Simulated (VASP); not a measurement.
# TlBr: band edges, masses and strain

Wanted: where the band edges of TlBr lie, how heavy the carriers are and how strain moves the gap. The start is a cell from a database of measured crystal structures.

Main program and level: VASP 6.6.1; PBE; plane waves and PAW (Tl_d, Br), in the first sound run; inputs show where later runs differ.

This is a report of a sequence of runs, with most program output left out.

### 1. Set-up

It takes space group Pm-3m (No. 221, cubic). Conventional cell: a = 3.980 Å, b = 3.980 Å, c = 3.980 Å, α = 90.00°, β = 90.00°, γ = 90.00°. Tl has 8 Br at 3.45 Å nearest. Br has 8 Tl at 3.45 Å nearest. Farther neighbours and most contacts between anions are not listed.

### 2. Relaxation of the atoms

The cell is kept as given; the atoms are relaxed first, so that no residual force shifts the band edges.

The input, INCAR:

```
SYSTEM = TlBr
PREC = Accurate
ENCUT = 400
EDIFF = 1E-06
NELM = 100
ISMEAR = 0
SIGMA = 0.02
LREAL = .FALSE.
ALGO = Normal
GGA = PE
NBANDS = 16
LORBIT = 11
LWAVE = .FALSE.
LCHARG = .FALSE.
KPAR = 4
IBRION = 2
NSW = 40
ISIF = 2
EDIFFG = -0.005
```

The input, POSCAR:

```
TlBr
1.0
    3.9800000000      0.0000000000      0.0000000000
    0.0000000000      3.9800000000      0.0000000000
    0.0000000000      0.0000000000      3.9800000000
Tl Br
1 1
Direct
    0.0000000000      0.0000000000      0.0000000000
    0.5000000000      0.5000000000      0.5000000000
```

The input, KPOINTS:

```
Automatic mesh
0
Gamma
8 8 8
0 0 0
```

The projector-augmented-wave data sets are Tl_d and Br (PBE family, release 64).

Launch:

```sh
mpirun -np 4 vasp_std
```

Wall time 12 s (4 MPI ranks of AMD EPYC 7R43, shared host); peak memory 0.53 GiB; 46 s of CPU time.

The gap is read on the k-mesh alone, so it is an upper bound where the band edges lie off the mesh. The run keeps the 48 symmetry operations of its start, so it cannot find a distortion of lower symmetry.

The forces vanish from the start, and no atom moves.

Numbers from this step:

```
SCF cycles                     : 12
electrons                      : 20
bands                          : 16
irreducible k-points           : 35
symmetry operations            : 48
free energy (TOTEN)            : -5.533 eV
Fermi energy                   : 2.526 eV
pressure                       : 1.148 GPa
metallic                       : no
valence top at k               : 0.5, 0, 0
conduction bottom at k         : 0.5, 0, 0
least direct gap at k          : 0.5, 0, 0
gap on the k-mesh              : 1.861 eV
least direct gap on the k-mesh : 1.861 eV
```

### 3. Bands on a dense mesh

A dense even mesh and a path are solved together, since either alone can miss a band edge.

INCAR, as its differences from that of step 2:

```diff
@@ -10,3 +10,3 @@
 GGA = PE
-NBANDS = 16
+NBANDS = 22
 LORBIT = 11
@@ -15,5 +15,2 @@
 KPAR = 4
-IBRION = 2
-NSW = 40
 ISIF = 2
-EDIFFG = -0.005
```

POSCAR is that of step 2.

The input, KPOINTS:

```
Automatic mesh
0
Gamma
10 10 10
0 0 0
```

The input, KPOINTS_OPT:

```
Line mode
24
Line-mode
Reciprocal
  0.00000000   0.00000000   0.00000000 GAMMA
  0.00000000   0.50000000   0.00000000 X

  0.00000000   0.50000000   0.00000000 X
  0.50000000   0.50000000   0.00000000 M

  0.50000000   0.50000000   0.00000000 M
  0.00000000   0.00000000   0.00000000 GAMMA

  0.00000000   0.00000000   0.00000000 GAMMA
  0.50000000   0.50000000   0.50000000 R

  0.50000000   0.50000000   0.50000000 R
  0.00000000   0.50000000   0.00000000 X

  0.50000000   0.50000000   0.00000000 M
  0.50000000   0.50000000   0.50000000 R
```

Launch:

```sh
mpirun -np 4 vasp_std
```

The job ended after 50 s (4 MPI ranks; peak memory 0.72 GiB).

Numbers from this step:

```yaml
bands: 22
irreducible_k_points: 56
fermi_energy: 2.486 eV
pressure: 1.149 GPa
least_gap_on_mesh_and_path: 1.861 eV
least_direct_gap_on_mesh_and_path: 1.861 eV
```

Electronic bands along the path, in eV, zero at the valence-band top; v1 is the highest filled band, c1 the lowest empty one:

```
          point     v4     v3     v2     v1    c1    c2    c3     c4
              Γ  -4.65  -1.30  -1.30  -1.30  7.02  7.02  7.23   7.23
0.48 of the way  -5.07  -1.08  -1.08  -0.96  4.23  6.54  6.54   7.36
              X  -5.54  -0.80  -0.80   0.00  1.86  5.77  5.77   8.01
0.48 of the way  -5.04  -2.03  -1.03  -0.76  3.31  5.14  6.34   8.66
              M  -3.75  -2.93  -2.93  -0.72  4.87  4.87  7.39   7.70
0.52 of the way  -4.99  -2.13  -0.94  -0.35  3.70  5.49  6.50   8.56
              Γ  -4.65  -1.30  -1.30  -1.30  7.02  7.02  7.23   7.23
0.48 of the way  -4.78  -1.82  -1.82  -0.48  4.60  4.60  4.85   9.86
              R  -2.75  -1.92  -1.92  -1.92  2.15  2.15  2.15  12.82
0.52 of the way  -4.56  -2.04  -1.39  -1.33  3.60  3.64  6.00   9.77
              X  -5.54  -0.80  -0.80   0.00  1.86  5.77  5.77   8.01
      jump to M  -3.75  -2.93  -2.93  -0.72  4.87  4.87  7.39   7.70
0.48 of the way  -3.37  -2.53  -2.53  -1.34  3.51  3.51  4.28   9.55
              R  -2.75  -1.92  -1.92  -1.92  2.15  2.15  2.15  12.82
```

Of the projections kept (Tl, Br), the largest for each band there; the rest of the weight can lie on other orbitals:

```
point       v4       v3       v2       v1       c1       c2       c3       c4
    Γ  Tl 0.88  Br 0.96  Br 0.96  Br 0.96  Br 0.55  Br 0.55  Tl 0.78  Tl 0.78
    X  Tl 0.78  Br 0.98  Br 0.98  Br 0.63  Tl 0.78  Tl 0.90  Tl 0.90  Br 1.00
    M  Tl 0.99  Br 0.89  Br 0.89  Br 1.00  Tl 0.55  Tl 0.55  Tl 1.00  Br 0.65
    Γ  Tl 0.88  Br 0.96  Br 0.96  Br 0.96  Br 0.55  Br 0.55  Tl 0.78  Tl 0.78
    R  Tl 1.00  Br 0.95  Br 0.95  Br 0.95  Tl 0.92  Tl 0.92  Tl 0.92  Br 0.72
    X  Tl 0.78  Br 0.98  Br 0.98  Br 0.63  Tl 0.78  Tl 0.90  Tl 0.90  Br 1.00
```

At this level the gap is 1.86 eV.

The path shows a direct gap of 1.86 eV (valence top at X, conduction bottom at X).

### 4. Effective masses

Masses follow from the curvature at each edge; two step lengths test the parabola and the numerical noise.

The input, INCAR:

```
SYSTEM = TlBr
PREC = Accurate
ENCUT = 400
EDIFF = 1E-08
NELM = 100
ISMEAR = 0
SIGMA = 0.02
LREAL = .FALSE.
ALGO = Normal
GGA = PE
NBANDS = 16
LORBIT = 11
LWAVE = .FALSE.
LCHARG = .FALSE.
KPAR = 4
```

POSCAR is that of step 3.

The input, KPOINTS:

```
Automatic mesh
0
Gamma
8 8 8
0 0 0
```

The input, KPOINTS_OPT:

```
points round the band edges
26
Reciprocal
  0.5000000000   0.0000000000   0.0000000000 1
  0.5000000000   0.0000000000   0.0000000000 1
  0.4949325066   0.0000000000   0.0000000000 1
  0.5050674934   0.0000000000   0.0000000000 1
  0.5000000000  -0.0050674934   0.0000000000 1
  0.5000000000   0.0050674934   0.0000000000 1
  0.5000000000   0.0000000000  -0.0050674934 1
  0.5000000000   0.0000000000   0.0050674934 1
  0.4809968998   0.0000000000   0.0000000000 1
  0.5190031002   0.0000000000   0.0000000000 1
  0.5000000000  -0.0190031002   0.0000000000 1
  0.5000000000   0.0190031002   0.0000000000 1
  0.5000000000   0.0000000000  -0.0190031002 1
  0.5000000000   0.0000000000   0.0190031002 1
  0.4949325066   0.0000000000   0.0000000000 1
  0.5050674934   0.0000000000   0.0000000000 1
  0.5000000000  -0.0050674934   0.0000000000 1
  0.5000000000   0.0050674934   0.0000000000 1
  0.5000000000   0.0000000000  -0.0050674934 1
  0.5000000000   0.0000000000   0.0050674934 1
  0.4809968998   0.0000000000   0.0000000000 1
  0.5190031002   0.0000000000   0.0000000000 1
  0.5000000000  -0.0190031002   0.0000000000 1
  0.5000000000   0.0190031002   0.0000000000 1
  0.5000000000   0.0000000000  -0.0190031002 1
  0.5000000000   0.0000000000   0.0190031002 1
```

Launch:

```sh
mpirun -np 4 vasp_std
```

Run time: 20 s. Hardware: 4 MPI ranks; peak memory 0.59 GiB.

Numbers from this step:

```
SCF cycles           : 16
bands                : 16
irreducible k-points : 35
Fermi energy         : 2.526 eV
pressure             : 1.150 GPa
```

Central differences; holes have negative curvature. Effective masses along the Cartesian axes:

```
edge  band from the gap  direction  step (Å⁻¹)  mass (electron masses)
 VBM                 -1          x       0.008                 -0.2569
 VBM                 -1          y       0.008                 -0.4736
 VBM                 -1          z       0.008                 -0.4736
 VBM                 -1          x        0.03                 -0.2598
 VBM                 -1          y        0.03                 -0.4739
 VBM                 -1          z        0.03                 -0.4739
 CBM                  1          x       0.008                  0.1614
 CBM                  1          y       0.008                  0.2258
 CBM                  1          z       0.008                  0.2258
 CBM                  1          x        0.03                  0.1626
 CBM                  1          y        0.03                  0.2271
 CBM                  1          z        0.03                  0.2271
```

The run ends at a pressure of 1.15 GPa.

### 5. Bands with spin-orbit coupling

This step: PBE, spin-orbit coupling; plane waves and PAW (Tl_d, Br) (VASP 6.6.1).

Spin-orbit coupling can split and shift the band edges, more so for heavy elements, so the bands are solved again with spinors.

The input, INCAR:

```
SYSTEM = TlBr
PREC = Accurate
ENCUT = 400
EDIFF = 1E-06
NELM = 100
ISMEAR = 0
SIGMA = 0.02
LREAL = .FALSE.
ALGO = Normal
GGA = PE
LNONCOLLINEAR = .TRUE.
MAGMOM = 0 0 0 0 0 0
NBANDS = 32
GGA_COMPAT = .FALSE.
LASPH = .TRUE.
LSORBIT = .TRUE.
LORBIT = 11
LWAVE = .FALSE.
LCHARG = .FALSE.
KPAR = 4
ISIF = 2
```

POSCAR is that of step 4.

KPOINTS is that of step 4.

The input, KPOINTS_OPT:

```
Line mode
16
Line-mode
Reciprocal
  0.00000000   0.00000000   0.00000000 GAMMA
  0.00000000   0.50000000   0.00000000 X

  0.00000000   0.50000000   0.00000000 X
  0.50000000   0.50000000   0.00000000 M

  0.50000000   0.50000000   0.00000000 M
  0.00000000   0.00000000   0.00000000 GAMMA

  0.00000000   0.00000000   0.00000000 GAMMA
  0.50000000   0.50000000   0.50000000 R

  0.50000000   0.50000000   0.50000000 R
  0.00000000   0.50000000   0.00000000 X

  0.50000000   0.50000000   0.00000000 M
  0.50000000   0.50000000   0.50000000 R
```

Launch:

```sh
mpirun -np 4 vasp_ncl
```

Elapsed: 96 s, on 4 MPI ranks; peak memory 1.2 GiB.

LASPH is switched on together with spin-orbit coupling, so the change from the scalar run holds both. VASP adds spin-orbit coupling inside the spheres on scalar-relativistic partial waves, which describe the 6p1/2 states imperfectly, so such gaps can be off by a tenth of an eV or more.

This step gave:

```
SCF cycles                        : 13
bands                             : 32
free energy (TOTEN)               : -5.747 eV
Fermi energy                      : 2.511 eV
pressure                          : 1.015 GPa
least gap on mesh and path        : 1.351 eV
least direct gap on mesh and path : 1.701 eV
conduction bottom at k            : 0.5, 0.5, 0.5
```

The spin moment in the PAW sphere vanishes on all atoms.

On-site spin-orbit energy by atom:

```
atom  on-site spin-orbit energy (eV)
 Tl1                          -0.376
 Br2                          -0.060
```

The electronic bands at the labelled points (eV, zero at the valence-band top; v1 is the highest filled band, c1 the lowest empty one):

```
          point     v4     v3     v2     v1    c1    c2    c3    c4
              Γ  -1.18  -1.18  -1.18  -1.18  5.82  5.82  6.99  6.99
0.47 of the way  -0.97  -0.97  -0.90  -0.90  4.01  4.01  6.07  6.07
              X  -0.68  -0.68   0.00   0.00  1.70  1.70  5.23  5.23
0.47 of the way  -1.09  -1.09  -0.75  -0.75  3.07  3.07  4.99  4.99
              M  -2.95  -2.95  -0.76  -0.76  4.30  4.30  5.12  5.12
0.53 of the way  -1.01  -1.01  -0.35  -0.35  3.49  3.49  5.37  5.37
              Γ  -1.18  -1.18  -1.18  -1.18  5.82  5.82  6.99  6.99
0.53 of the way  -1.78  -1.78  -0.77  -0.77  3.53  3.53  4.56  4.56
              R  -1.84  -1.84  -1.84  -1.84  1.35  1.35  2.44  2.44
0.47 of the way  -1.61  -1.61  -1.42  -1.42  2.89  2.89  3.79  3.79
              X  -0.68  -0.68   0.00   0.00  1.70  1.70  5.23  5.23
      jump to M  -2.95  -2.95  -0.76  -0.76  4.30  4.30  5.12  5.12
0.47 of the way  -2.54  -2.54  -1.35  -1.35  2.95  2.95  3.80  3.80
              R  -1.84  -1.84  -1.84  -1.84  1.35  1.35  2.44  2.44
```

Of the projections kept (Tl, Br), the largest for each band there; the rest of the weight can lie on other orbitals:

```
point       v4       v3       v2       v1       c1       c2       c3       c4
    Γ  Br 0.96  Br 0.96  Br 0.96  Br 0.96  Tl 0.80  Tl 0.80  Br 0.55  Br 0.55
    X  Br 0.98  Br 0.98  Br 0.64  Br 0.64  Tl 0.79  Tl 0.79  Tl 0.91  Tl 0.91
    M  Br 0.86  Br 0.86  Br 1.00  Br 1.00  Tl 0.58  Tl 0.58  Tl 0.56  Tl 0.56
    Γ  Br 0.96  Br 0.96  Br 0.96  Br 0.96  Tl 0.80  Tl 0.80  Br 0.55  Br 0.55
    R  Br 0.95  Br 0.95  Br 0.95  Br 0.95  Tl 0.94  Tl 0.94  Tl 0.90  Tl 0.91
    X  Br 0.98  Br 0.98  Br 0.64  Br 0.64  Tl 0.79  Tl 0.79  Tl 0.91  Tl 0.91
```

### 6. Effective masses with spin-orbit coupling

The masses are taken again with the coupling, at the edges of the step before.

INCAR, as its differences from that of step 5:

```diff
@@ -3,3 +3,3 @@
 ENCUT = 400
-EDIFF = 1E-06
+EDIFF = 1E-08
 NELM = 100
@@ -20,2 +20 @@
 KPAR = 4
-ISIF = 2
```

POSCAR is that of step 5.

KPOINTS is that of step 5.

The input, KPOINTS_OPT:

```
points round the band edges
26
Reciprocal
  0.5000000000   0.0000000000   0.0000000000 1
  0.5000000000   0.5000000000   0.5000000000 1
  0.4949325066   0.0000000000   0.0000000000 1
  0.5050674934   0.0000000000   0.0000000000 1
  0.5000000000  -0.0050674934   0.0000000000 1
  0.5000000000   0.0050674934   0.0000000000 1
  0.5000000000   0.0000000000  -0.0050674934 1
  0.5000000000   0.0000000000   0.0050674934 1
  0.4809968998   0.0000000000   0.0000000000 1
  0.5190031002   0.0000000000   0.0000000000 1
  0.5000000000  -0.0190031002   0.0000000000 1
  0.5000000000   0.0190031002   0.0000000000 1
  0.5000000000   0.0000000000  -0.0190031002 1
  0.5000000000   0.0000000000   0.0190031002 1
  0.4949325066   0.5000000000   0.5000000000 1
  0.5050674934   0.5000000000   0.5000000000 1
  0.5000000000   0.4949325066   0.5000000000 1
  0.5000000000   0.5050674934   0.5000000000 1
  0.5000000000   0.5000000000   0.4949325066 1
  0.5000000000   0.5000000000   0.5050674934 1
  0.4809968998   0.5000000000   0.5000000000 1
  0.5190031002   0.5000000000   0.5000000000 1
  0.5000000000   0.4809968998   0.5000000000 1
  0.5000000000   0.5190031002   0.5000000000 1
  0.5000000000   0.5000000000   0.4809968998 1
  0.5000000000   0.5000000000   0.5190031002 1
```

Launch:

```sh
mpirun -np 4 vasp_ncl
```

The job ended after 79 s (4 MPI ranks; peak memory 1.1 GiB; 5.2 min of CPU time).

This step gave:

| Item | Value |
| --- | --- |
| SCF cycles | 16 |
| pressure | 1.018 GPa |

The spin moment in the PAW sphere vanishes on all atoms.

On-site spin-orbit energy by atom:

```
atom  on-site spin-orbit energy (eV)
 Tl1                          -0.376
 Br2                          -0.060
```

Central differences; holes have negative curvature. Effective masses along the Cartesian axes:

```
edge  band from the gap  direction  step (Å⁻¹)  mass (electron masses)
 VBM                 -1          x       0.008                  -0.257
 VBM                 -2          x       0.008                  -0.257
 VBM                 -1          y       0.008                 -0.4397
 VBM                 -2          y       0.008                 -0.4397
 VBM                 -1          z       0.008                 -0.4397
 VBM                 -2          z       0.008                 -0.4397
 VBM                 -1          x        0.03                 -0.2602
 VBM                 -2          x        0.03                 -0.2602
 VBM                 -1          y        0.03                  -0.441
 VBM                 -2          y        0.03                  -0.441
 VBM                 -1          z        0.03                  -0.441
 VBM                 -2          z        0.03                  -0.441
 CBM                  1          x       0.008                  0.3007
 CBM                  2          x       0.008                  0.3007
 CBM                  1          y       0.008                  0.3007
 CBM                  2          y       0.008                  0.3007
 CBM                  1          z       0.008                  0.3007
 CBM                  2          z       0.008                  0.3007
 CBM                  1          x        0.03                  0.3015
 CBM                  2          x        0.03                  0.3015
 CBM                  1          y        0.03                  0.3015
 CBM                  2          y        0.03                  0.3015
 CBM                  1          z        0.03                  0.3015
 CBM                  2          z        0.03                  0.3015
```

### 7. Dielectric tensor, Born charges and zone-centre modes

This step: PBE; plane waves and PAW (Tl_d, Br) (VASP 6.6.1).

Perturbation theory gives the screening, the Born charges and the zone-centre modes; it wants a tight threshold.

The input, INCAR:

```
SYSTEM = TlBr
PREC = Accurate
ENCUT = 400
EDIFF = 1E-08
NELM = 100
ISMEAR = 0
SIGMA = 0.02
LREAL = .FALSE.
ALGO = Normal
GGA = PE
NBANDS = 16
LORBIT = 11
LWAVE = .FALSE.
LCHARG = .FALSE.
KPAR = 4
IBRION = 8
LEPSILON = .TRUE.
```

POSCAR is that of step 6.

The input, KPOINTS:

```
Automatic mesh
0
Gamma
10 10 10
0 0 0
```

Launch:

```sh
mpirun -np 4 vasp_std
```

The job ended after 4.3 min (4 MPI ranks; peak memory 1.4 GiB; 17 min of CPU time).

Energies printed during the response cycles are not total energies of the cell. The dielectric response converges more slowly with the mesh than energies do, so tensor and charges may still move on a finer one.

This step gave:

```
bands                          : 16
irreducible k-points           : 56
pressure of the cell           : 1.149 GPa
largest force of the cell      : 0 eV/Å
Fermi energy                   : 2.517 eV
conduction bottom at k         : 0.5, 0, 0
gap on the k-mesh              : 1.862 eV
least direct gap on the k-mesh : 1.862 eV
```

Electronic dielectric tensor with local fields:

```
6.04 0.00 0.00
0.00 6.04 0.00
0.00 0.00 6.04
```

Ionic part of the static dielectric tensor:

```
43.74  0.00  0.00
 0.00 43.74  0.00
 0.00  0.00 43.74
```

Born effective charge (e), principal values of the symmetric part by kind of site:

```
atom  atoms with these values    low  middle   high   mean
 Tl1                        1   2.11    2.11   2.11   2.11
 Br2                        1  -2.11   -2.11  -2.11  -2.11
```

In full for Tl1:

```
2.11 0.00 0.00
0.00 2.11 0.00
0.00 0.00 2.11
```

Infrared lines, with heights relative to the strongest:

```
position (cm⁻¹)  lines merged  squared mode dipole, relative
             37             3                            100
```

Transverse limit, no LO-TO splitting. The modes at Γ (shares of kinetic energy by element, %):

```
mode  frequency (cm⁻¹)  symmetry      IR  Tl %  Br %
   1              -0.7  acoustic  2.4e-5    70    30
   2              -0.7  acoustic  2.4e-5    70    30
   3              -0.7  acoustic  2.4e-5    70    30
   4              36.8       T1u   0.077    30    70
   5              36.8       T1u   0.077    30    70
   6              36.8       T1u   0.077    30    70
```

Displacements in mode 6 (36.8 cm⁻¹), the largest set to 1:
```
Tl1  0.00  0.00 -0.41
Br2  0.00  0.00  1.00
```

### 8. Bands on the mesh of the strain series

The unstrained gap is taken on the mesh of the strained cells, so that mesh errors cancel.

The input, INCAR:

```
SYSTEM = TlBr
PREC = Accurate
ENCUT = 400
EDIFF = 1E-06
NELM = 100
ISMEAR = 0
SIGMA = 0.02
LREAL = .FALSE.
ALGO = Normal
GGA = PE
NBANDS = 22
LORBIT = 11
LWAVE = .FALSE.
LCHARG = .FALSE.
KPAR = 4
ISIF = 2
```

POSCAR is that of step 7.

The input, KPOINTS:

```
Automatic mesh
0
Gamma
8 8 8
0 0 0
```

The input, KPOINTS_OPT:

```
Line mode
16
Line-mode
Reciprocal
  0.00000000   0.00000000   0.00000000 GAMMA
  0.00000000   0.50000000   0.00000000 X

  0.00000000   0.50000000   0.00000000 X
  0.50000000   0.50000000   0.00000000 M

  0.50000000   0.50000000   0.00000000 M
  0.00000000   0.00000000   0.00000000 GAMMA

  0.00000000   0.00000000   0.00000000 GAMMA
  0.50000000   0.50000000   0.50000000 R

  0.50000000   0.50000000   0.50000000 R
  0.00000000   0.50000000   0.00000000 X

  0.50000000   0.50000000   0.00000000 M
  0.50000000   0.50000000   0.50000000 R
```

Launch:

```sh
mpirun -np 4 vasp_std
```

It took 33 s on 4 MPI ranks; peak memory 0.62 GiB.

Numbers from this step:

```yaml
scf_cycles: 12
bands: 22
irreducible_k_points: 35
free_energy_toten: -5.533 eV
fermi_energy: 2.551 eV
pressure: 1.150 GPa
least_gap_on_mesh_and_path: 1.861 eV
least_direct_gap_on_mesh_and_path: 1.861 eV
```

The electronic bands at the labelled points (eV, zero at the valence-band top; v1 is the highest filled band, c1 the lowest empty one):

```
          point     v4     v3     v2     v1    c1    c2    c3     c4
              Γ  -4.65  -1.30  -1.30  -1.30  7.02  7.02  7.23   7.23
0.47 of the way  -5.06  -1.09  -1.09  -0.97  4.30  6.57  6.57   7.34
              X  -5.54  -0.80  -0.80   0.00  1.86  5.77  5.77   8.01
0.47 of the way  -5.07  -1.99  -0.99  -0.77  3.26  5.16  6.32   8.66
              M  -3.75  -2.93  -2.93  -0.72  4.87  4.87  7.39   7.70
0.53 of the way  -5.00  -2.10  -0.95  -0.34  3.75  5.52  6.51   8.51
              Γ  -4.65  -1.30  -1.30  -1.30  7.02  7.02  7.23   7.23
0.53 of the way  -4.63  -1.88  -1.88  -0.73  4.22  4.22  5.00  10.18
              R  -2.75  -1.92  -1.92  -1.92  2.15  2.15  2.15  12.82
0.47 of the way  -4.33  -2.11  -1.50  -1.49  3.32  3.62  5.55   9.80
              X  -5.54  -0.80  -0.80   0.00  1.86  5.77  5.77   8.01
      jump to M  -3.75  -2.93  -2.93  -0.72  4.87  4.87  7.39   7.70
0.47 of the way  -3.39  -2.55  -2.55  -1.32  3.56  3.56  4.36   9.47
              R  -2.75  -1.92  -1.92  -1.92  2.15  2.15  2.15  12.82
```

Of the projections kept (Tl, Br), the largest for each band there; the rest of the weight can lie on other orbitals:

(Unchanged from step 3.)

On this path the gap is direct, 1.86 eV, with the valence top at X and the conduction bottom at X.

[end of part 1 of 2]

[Lines on the potential files, build, host, timing and source positions are cut from VASP's logs without a mark.]

[Logs are printed without paths, hosts, clocks, repeated set-up lines and the standing remarks that a program may print on its own settings, such as how far it seeks lower states.]

[Hosts, paths, dates, database ids (printed as entryN), source tags and the programs' standing remarks are cut or masked in the printed files.]

[In band tables of VASP the shares of atoms and orbitals are scaled to a sum of 1 inside the atoms' spheres.]
